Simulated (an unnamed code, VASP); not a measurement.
One calculation of MoRh, two programs

```xyz
2
Lattice="2.7954 0.0000 0.0000 -1.3977 2.4209 0.0000 0.0000 0.0000 4.4374" Properties=species:S:1:pos:R:3 pbc="T T T"
Mo    0.0000    0.0000    2.2187
Rh    0.0000    1.6139    0.0000
```

Alike in both runs: task single point; functional r2SCAN; k mesh 9 × 9 × 4; occupations gaussian, width 0.1 eV; no spin polarisation.

|  | VASP | unnamed code |
| --- | --- | --- |
| version | VASP 6.6.1 | unnamed code |
| potentials or method | VASP PAW PBE potentials, release 64 (Mo_sv, Rh_sv_GW), cutoff 580 eV | scalar-relativistic, plane waves, PAW |
| valence electrons in the cell | 31 | 31 |

The unnamed code gave:

- gap on the k mesh at the Fermi level (eV): none
- pressure (GPa): -8.5
- traceless stress, the component that is largest in VASP (GPa): 1.20

Task: Estimate VASP's values.

Result: gap on the k mesh at the Fermi level (eV): none; pressure (GPa): -8.6; traceless stress, the component that is largest in VASP (GPa): 1.23.

VASP's potentials were made for PBE, not for r2SCAN. A gap of «none» marks a metal or a gap that the smearing closes.
